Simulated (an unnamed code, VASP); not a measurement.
# Cross-check of ZrO2 between VASP and the unnamed code

Wanted: the spread between two codes on one cell, functional and k mesh. The cell is taken from a series of runs on this material, whose earlier steps may have relaxed, scaled, displaced or heated it; both programs get it as it stands.

Main program and level: unnamed code; plane waves, with VASP 6.6.1 beside it; PBEsol.

### Step 1. Starting point

The structure is monoclinic, space group C2/m (No. 12). Conventional cell: a = 6.122 Å, b = 8.883 Å, c = 5.707 Å, α = 90.00°, β = 121.37°, γ = 90.00°. Zr has 6 O at 2.04 to 2.16 Å nearest. Nearest to Zr lie 6 O at 2.08 to 2.10 Å. O has 3 Zr at 2.08 to 2.10 Å nearest. Nearest to O lie 3 Zr at 2.04 to 2.16 Å. Farther neighbours and most contacts between anions are not listed.

### Step 2. The unnamed code: relaxation of cell and atoms, PBEsol

The unnamed code runs on its PAW soft_1 files.

The relaxed volume is the usual yardstick between codes: in a stiff, nearly cubic crystal its relative difference is about their pressure difference at one cell divided by the bulk modulus.

input.yaml reads:

```yaml
crystal:
  lattice:
    - [5.3940247858, 0.0048507386, 0.010938884]
    - [-1.9240296186, 5.0393146583, 0.009577416]
    - [-1.6938968195, -2.4609238992, 4.862612101]
  atoms:
    - { symbol: Zr, position: [0.3173739664, 0.1826349411, 0.5000053449] }
    - { symbol: Zr, position: [0.6826260336, 0.8173650589, 0.4999946551] }
    - { symbol: Zr, position: [0.5, 0.0, 0.0] }
    - { symbol: O, position: [0.6739222382, 0.1739173712, 0.7689600849] }
    - { symbol: O, position: [0.533118977, 0.3743531985, 0.2859723185] }
    - { symbol: O, position: [0.1256547029, 0.9669260578, 0.7140555402] }
    - { symbol: O, position: [0.466881023, 0.6256468015, 0.7140276815] }
    - { symbol: O, position: [0.8743452971, 0.0330739422, 0.2859444598] }
    - { symbol: O, position: [0.3260777618, 0.8260826288, 0.2310399151] }
kpoints:
  mp_grid: { grid: [4, 4, 4] }
hamiltonian:
  xc: pbesol
  pseudopotentials: { kind: paw, paw: { folder: soft_1 }, xc_functional: pbe }
scf:
  occupations: { method: fixed }
output:
  forces: true
  stress: true
  eigenvalues: true
basis:
  ecutwfc: 600.0
relax:
  adjacent_minimum: "off"
  f_tol: 0.001
  max_steps: 60
  cell: { stress_tol: 0.01 }
```

Started as:

```sh
$ dft run input.yaml --threads 8 --pin off --max-ram 16384MiB --backend cpu --events-out ev --progress --plain --runs-dir out
```

Numbers of over 12 decimals in the logs are rounded to 6 here.

Output:

```text
Engine: dft, aarch64-unknown-linux-gnu
Pseudopotentials: kind: paw
Pseudopotential: Zr, paw, valence charge 12, recommended cutoff 420 eV (normal), soft_1/Zr.paw
Pseudopotential: O, paw, valence charge 6, recommended cutoff 420 eV (normal), soft_1/O.paw
Functional definition: PBEsol
  exchange = pbesol_x
  correlation = pbesol_c
Crystal: 9 atoms, lattice volume = 132.494 Å³
Basis set: ecut = 600 eV, 4429 PW (Γ), exchange–correlation on 90×90×96 points (8 copies of the dense FFT grid, shifted against one another)
Bands: 45, of which v1, the nominal top of the filled ones, is band 36 counted from 1 (35 counted from 0)
Symmetry: 2 space group operations
Space group: P-1 (ITA 2), of the structure as read, at distance tolerance 5.1e-5 Å
k-points: 36 of 64
Non-local potential: Zr, projectors of the file, l = 0: 3, l = 1: 2, l = 2: 2, l = 3: 1
Non-local potential: O, projectors of the file, l = 0: 2, l = 1: 2, l = 2: 1
PAW form: soft (Blöchl's): semilocal exchange-correlation on the pseudo side does not see the compensation charge
PAW frozen core: Zr, regenerated for the run's functional, and the local potential with it (the file was generated under x = pbe(κ = 0.804, μ = 0.219515), c = pbe(β = 0.066725))
PAW frozen core: O, regenerated for the run's functional, and the local potential with it (the file was generated under x = pbe(κ = 0.804, μ = 0.219515), c = pbe(β = 0.066725))
PAW one-centre angular grid: Zr, 590 points (default); XC on 64 Gauss nodes
PAW one-centre angular grid: O, 110 points (default); XC on 64 Gauss nodes
Initial density: superposition of atomic densities (chi_scale 0.1, normalization cell, long waves kept (reshape's long-wave potential 0.01 eV rms))
Initial wavefunctions: pseudopotential atomic-orbital guess
Functional: x = pbesol(κ = 0.804, μ = 0.123457), c = pbesol(β = 0.046)
SCF iter   1: F=—  HF=-15767.447497 eV  |F-HF|=—  |Δ(HF+E_count)|=         —  Δρ=5.02e-2  dr2=4.49e0  ethr=3.10e-3  ⟨swp⟩=5.1  Hψ=5705  notcnv=0  defer=216
preconditioner: auto → Resta (q_TF=auto, 2.465 Å⁻¹)  ε∞=3.5  [insulator: Δε(μ)=3.929 eV  Ē_g=16.426 eV  n_scr=38 (ndim 8)  ℏωp=26.2 eV  f_vac=0.045  ε∞_Penn≈3.5]
SCF iter   2: F=—  HF=-15766.635436 eV  |F-HF|=—  |Δ(HF+E_count)|=   8.12e-1  Δρ=2.87e-2  dr2=1.45e0  ethr=3.10e-3  ⟨swp⟩=2.3  Hψ=2609  notcnv=0  defer=207
SCF iter   3: F=—  HF=-15766.340644 eV  |F-HF|=—  |Δ(HF+E_count)|=   2.95e-1  Δρ=1.22e-2  dr2=2.17e-1  ethr=2.02e-3  ⟨swp⟩=2.4  Hψ=2408  notcnv=0  defer=204
SCF iter   4: F=—  HF=-15766.313643 eV  |F-HF|=—  |Δ(HF+E_count)|=   2.70e-2  Δρ=4.69e-3  dr2=2.39e-2  ethr=3.01e-4  ⟨swp⟩=2.0  Hψ=2738  notcnv=0  defer=248
SCF iter   5: F=—  HF=-15766.324834 eV  |F-HF|=—  |Δ(HF+E_count)|=   1.12e-2  Δρ=1.21e-3  dr2=2.76e-3  ethr=3.32e-5  ⟨swp⟩=2.2  Hψ=2309  notcnv=0  defer=252
SCF iter   6: F=—  HF=-15766.327871 eV  |F-HF|=—  |Δ(HF+E_count)|=   3.04e-3  Δρ=8.20e-4  dr2=7.69e-4  ethr=3.84e-6  ⟨swp⟩=2.2  Hψ=2494  notcnv=0  defer=252
SCF iter   7: F=—  HF=-15766.328266 eV  |F-HF|=—  |Δ(HF+E_count)|=   3.95e-4  Δρ=3.43e-4  dr2=1.61e-4  ethr=1.07e-6  ⟨swp⟩=2.0  Hψ=2490  notcnv=0  defer=245
SCF iter   8: F=—  HF=-15766.328396 eV  |F-HF|=—  |Δ(HF+E_count)|=   1.30e-4  Δρ=8.59e-5  dr2=1.08e-5  ethr=2.23e-7  ⟨swp⟩=2.0  Hψ=2210  notcnv=0  defer=128
SCF iter   9: F=—  HF=-15766.328452 eV  |F-HF|=—  |Δ(HF+E_count)|=   5.60e-5  Δρ=1.39e-5  dr2=4.09e-7  ethr=1.51e-8  ⟨swp⟩=2.0  Hψ=2475  notcnv=0  defer=68
SCF iter  10: F=-15766.328453 eV  HF=-15766.328453 eV  |F-HF|=2.89e-8  |Δ(HF+E_count)|=   1.10e-6  Δρ=3.20e-6  dr2=2.12e-8  ethr=1.39e-10  ⟨swp⟩=15.0  Hψ=8474  notcnv=0
SCF 1 converged in 10 iterations: F = -15766.328453 eV  dr2 = 2.12e-8
  greatest PAW one-centre occupation: 0.996 electrons in one spin orbital (limit 2), on the Zr atom at site 2 (counted from 0), in its partial waves of l = 0
relax step   1: F+E_penalty+E_count = -15766.32845305 eV  Δ(F+E_penalty+E_count) = +0.000e0 eV  max|allowed force component| = 2.511e-4 eV/Å  Δτ_max = 0.0000 Å  P = -0.001 GPa  Ω = 132.494 Å³  (10 SCF iters, dr2 threshold 1.00e-7 eV, accepted)
Initial density: handed on by an earlier stage of this run
Initial wavefunctions: pseudopotential atomic-orbital guess (no wavefunctions were taken with the density)
iter 1 solved again at ethr=4.32e-8 eV; its pass at ethr=3.10e-3 eV (dr2=3.11e-5 eV) is discarded
SCF iter   1: F=—  HF=-15766.328416 eV  |F-HF|=—  |Δ(HF+E_count)|=         —  Δρ=3.15e-6  dr2=2.06e-8  ethr=4.32e-8  ⟨swp⟩=4.0  Hψ=11016  notcnv=0  defer=252
preconditioner: auto → Resta (q_TF=auto, 2.465 Å⁻¹)  ε∞=3.6  [insulator: Δε(μ)=4.067 eV  Ē_g=16.373 eV  n_scr=38 (ndim 8)  ℏωp=26.2 eV  f_vac=0.157  ε∞_Penn≈3.6]
SCF iter   2: F=—  HF=-15766.328453 eV  |F-HF|=—  |Δ(HF+E_count)|=   3.69e-5  Δρ=2.07e-6  dr2=1.03e-8  ethr=2.87e-11  ⟨swp⟩=2.6  Hψ=2971  notcnv=0  defer=233
SCF iter   3: F=—  HF=-15766.328453 eV  |F-HF|=—  |Δ(HF+E_count)|=   1.80e-8  Δρ=1.36e-6  dr2=2.22e-9  ethr=1.43e-11  ⟨swp⟩=2.0  Hψ=2345  notcnv=0  defer=233
SCF iter   4: F=—  HF=-15766.328453 eV  |F-HF|=—  |Δ(HF+E_count)|=  3.20e-10  Δρ=4.19e-7  dr2=2.24e-10  ethr=3.09e-12  ⟨swp⟩=2.0  Hψ=2399  notcnv=0  defer=233
SCF iter   5: F=—  HF=-15766.328453 eV  |F-HF|=—  |Δ(HF+E_count)|=  6.37e-11  Δρ=1.34e-7  dr2=2.31e-11  ethr=1.00e-12  ⟨swp⟩=2.3  Hψ=2054  notcnv=0  defer=233
SCF iter   6: F=—  HF=-15766.328453 eV  |F-HF|=—  |Δ(HF+E_count)|=  2.91e-11  Δρ=1.29e-7  dr2=1.72e-11  ethr=1.00e-12  ⟨swp⟩=1.0  Hψ=1559  notcnv=0  defer=233
SCF iter   7: F=-15766.328453 eV  HF=-15766.328453 eV  |F-HF|=1.82e-12  |Δ(HF+E_count)|=  1.82e-12  Δρ=2.10e-8  dr2=6.33e-13  ethr=1.00e-12  ⟨swp⟩=13.9  Hψ=9335  notcnv=0
SCF 2 converged in 7 iterations: F = -15766.328453 eV  dr2 = 6.33e-13
relax step   2: F+E_penalty+E_count = -15766.32845305 eV  Δ(F+E_penalty+E_count) = -6.141e-9 eV  max|allowed force component| = 2.672e-4 eV/Å  Δτ_max = 0.0000 Å  P = -0.001 GPa  Ω = 132.494 Å³  stress off target by 2.43e-3 GPa  SCF on the basis re-selected at this cell (its energy is not comparable with the rows above)  (7 SCF iters)
basis re-selected at this cell: Δ(F+E_penalty+E_count) = -6.141e-9 eV, ΔP = +0.000 GPa vs the last step (what re-selecting the basis moved, of the pressure what is left beyond the Pulay correction that the steps carried, after the strain that the cell walked since its last selection, with what the two solves' SCF thresholds leave and, on support functions, any second-order correction that the steps lacked; it is no m [...]
SCF converged after 7 iterations
Free energy (F): -15766.328453 eV
Harris-Foulkes:  -15766.328453 eV  (|F-HF|=1.82e-12)
Internal energy: -15766.328453 eV  (E = F + TS)
E sigma→0 (E₀):  -15766.328453 eV
Fermi energy:    6.438862 eV
--- Per-component energies (eV) ---
  E_band       = -532.172880
  E_kinetic    = 1960.346087
  E_local      = -5298.746059  (includes V_loc(G=0)·N_el)
  E_nonlocal   = 536.829616
  E_hartree    = 1953.945035
  E_xc         = -888.227953
  E_vxc        = -1095.210818  (∫ρ·V_xc dr)
  E_paw        = -9669.093547  (= ΣΔE_a)
  E_vpaw       = -543.282900  (= ΣTr[D̂ρ^β])
  E_aug_tail   = 0.001143  (compensation charges beyond the density's cutoff)
  E_ewald      = -4362.091666
  E_core_change = 0.708890  (= ΣΔE_core)
  E_smearing   = -0.000000  (= −TS)
  E_closure    = -0.000000  (closes the sum)
  Σ components = -15766.328453   (vs F -15766.328453, Δ=0.00e0)
--- Forces (eV/Å), atoms counted from 1 ---
  atom   1  Zr     0.00019262    -0.00014304    -0.00004426
  atom   2  Zr    -0.00019262     0.00014304     0.00004426
  atom   3  Zr     0.00000000     0.00000000     0.00000000
  atom   4  O     -0.00013499    -0.00016897     0.00002130
  atom   5  O      0.00018923    -0.00011777     0.00007926
  atom   6  O      0.00022075    -0.00026722    -0.00018650
  atom   7  O     -0.00018923     0.00011777    -0.00007926
  atom   8  O     -0.00022075     0.00026722     0.00018650
  atom   9  O      0.00013499     0.00016897    -0.00002130
  max |Σ_I F_I| component: 5.42e-20 eV/Å
--- Stress (GPa, compression-positive) ---
       -0.001025       0.001081       0.000127
        0.001081      -0.000531      -0.001073
        0.000127      -0.001073      -0.001130
  P = ⅓ Tr σ = -0.0009 GPa (-0.009 kbar)
--- Band table (eV; the first three rows and the last of 36) ---
  k-point 0: bands = [... 32 lower, 5.9658, 6.0622, 6.3735, 6.4389, 10.9626, 11.4157, 11.6483, 11.8206, ... 5 higher]
  k-point 1: bands = [... 32 lower, 5.7454, 5.7470, 6.1277, 6.3619, 11.2395, 11.4582, 11.5721, 11.7641, ... 5 higher]
  k-point 2: bands = [... 32 lower, 5.6428, 5.7306, 6.0717, 6.2982, 11.1017, 11.4191, 11.7540, 11.7886, ... 5 higher]
  k-point 35: bands = [... 32 lower, 5.7553, 5.8628, 6.0188, 6.0219, 10.9571, 11.1490, 11.7561, 12.0377, ... 5 higher]
--- Relaxed structure (1 steps of the walk, 1 accepted, 1 SCFs on fresh bases) ---
  F+E_penalty+E_count = -15766.32845305 eV   max|allowed force component| = 2.672e-4 eV/Å   (the final SCF, on the basis selected at the relaxed cell)
  cell:  # Å, volume = 132.4940 Å³
    - [5.3940247858, 0.0048507386, 0.010938884]
    - [-1.9240296186, 5.0393146583, 0.009577416]
    - [-1.6938968195, -2.4609238992, 4.862612101]
  atoms:
    - { symbol: Zr, position: [0.3173739664, 0.182635, 0.500005] }
    - { symbol: Zr, position: [0.682626, 0.817365, 0.499995] }
    - { symbol: Zr, position: [0.5, -2.168404344971009e-19, -2.168404344971009e-19] }
    - { symbol: O, position: [0.6739222382, 0.1739173712, 0.768960] }
    - { symbol: O, position: [0.533118977, 0.374353, 0.285972] }
    - { symbol: O, position: [0.125655, 0.966926, 0.714056] }
    - { symbol: O, position: [0.466881, 0.625647, 0.714028] }
    - { symbol: O, position: [0.874345, 0.033074, 0.2859444598] }
    - { symbol: O, position: [0.326078, 0.8260826288, 0.231040] }
```

The job ended after 7.4 s (8 threads of Arm Neoverse V1, shared host; peak memory 0.94 GiB).

(Part 1 of 2 ends here.)

[Lines on the potential files, build, host, timing and source positions are cut from VASP's logs without a mark.]

[Logs are printed without paths, hosts, clocks, repeated set-up lines and the standing remarks that a program may print on its own settings, such as how far it seeks lower states.]

[Hosts, paths, dates, database ids (printed as entryN), source tags and the programs' standing remarks are cut or masked in the printed files.]

[VASP runs that did not converge can be left out without a line of their own.]
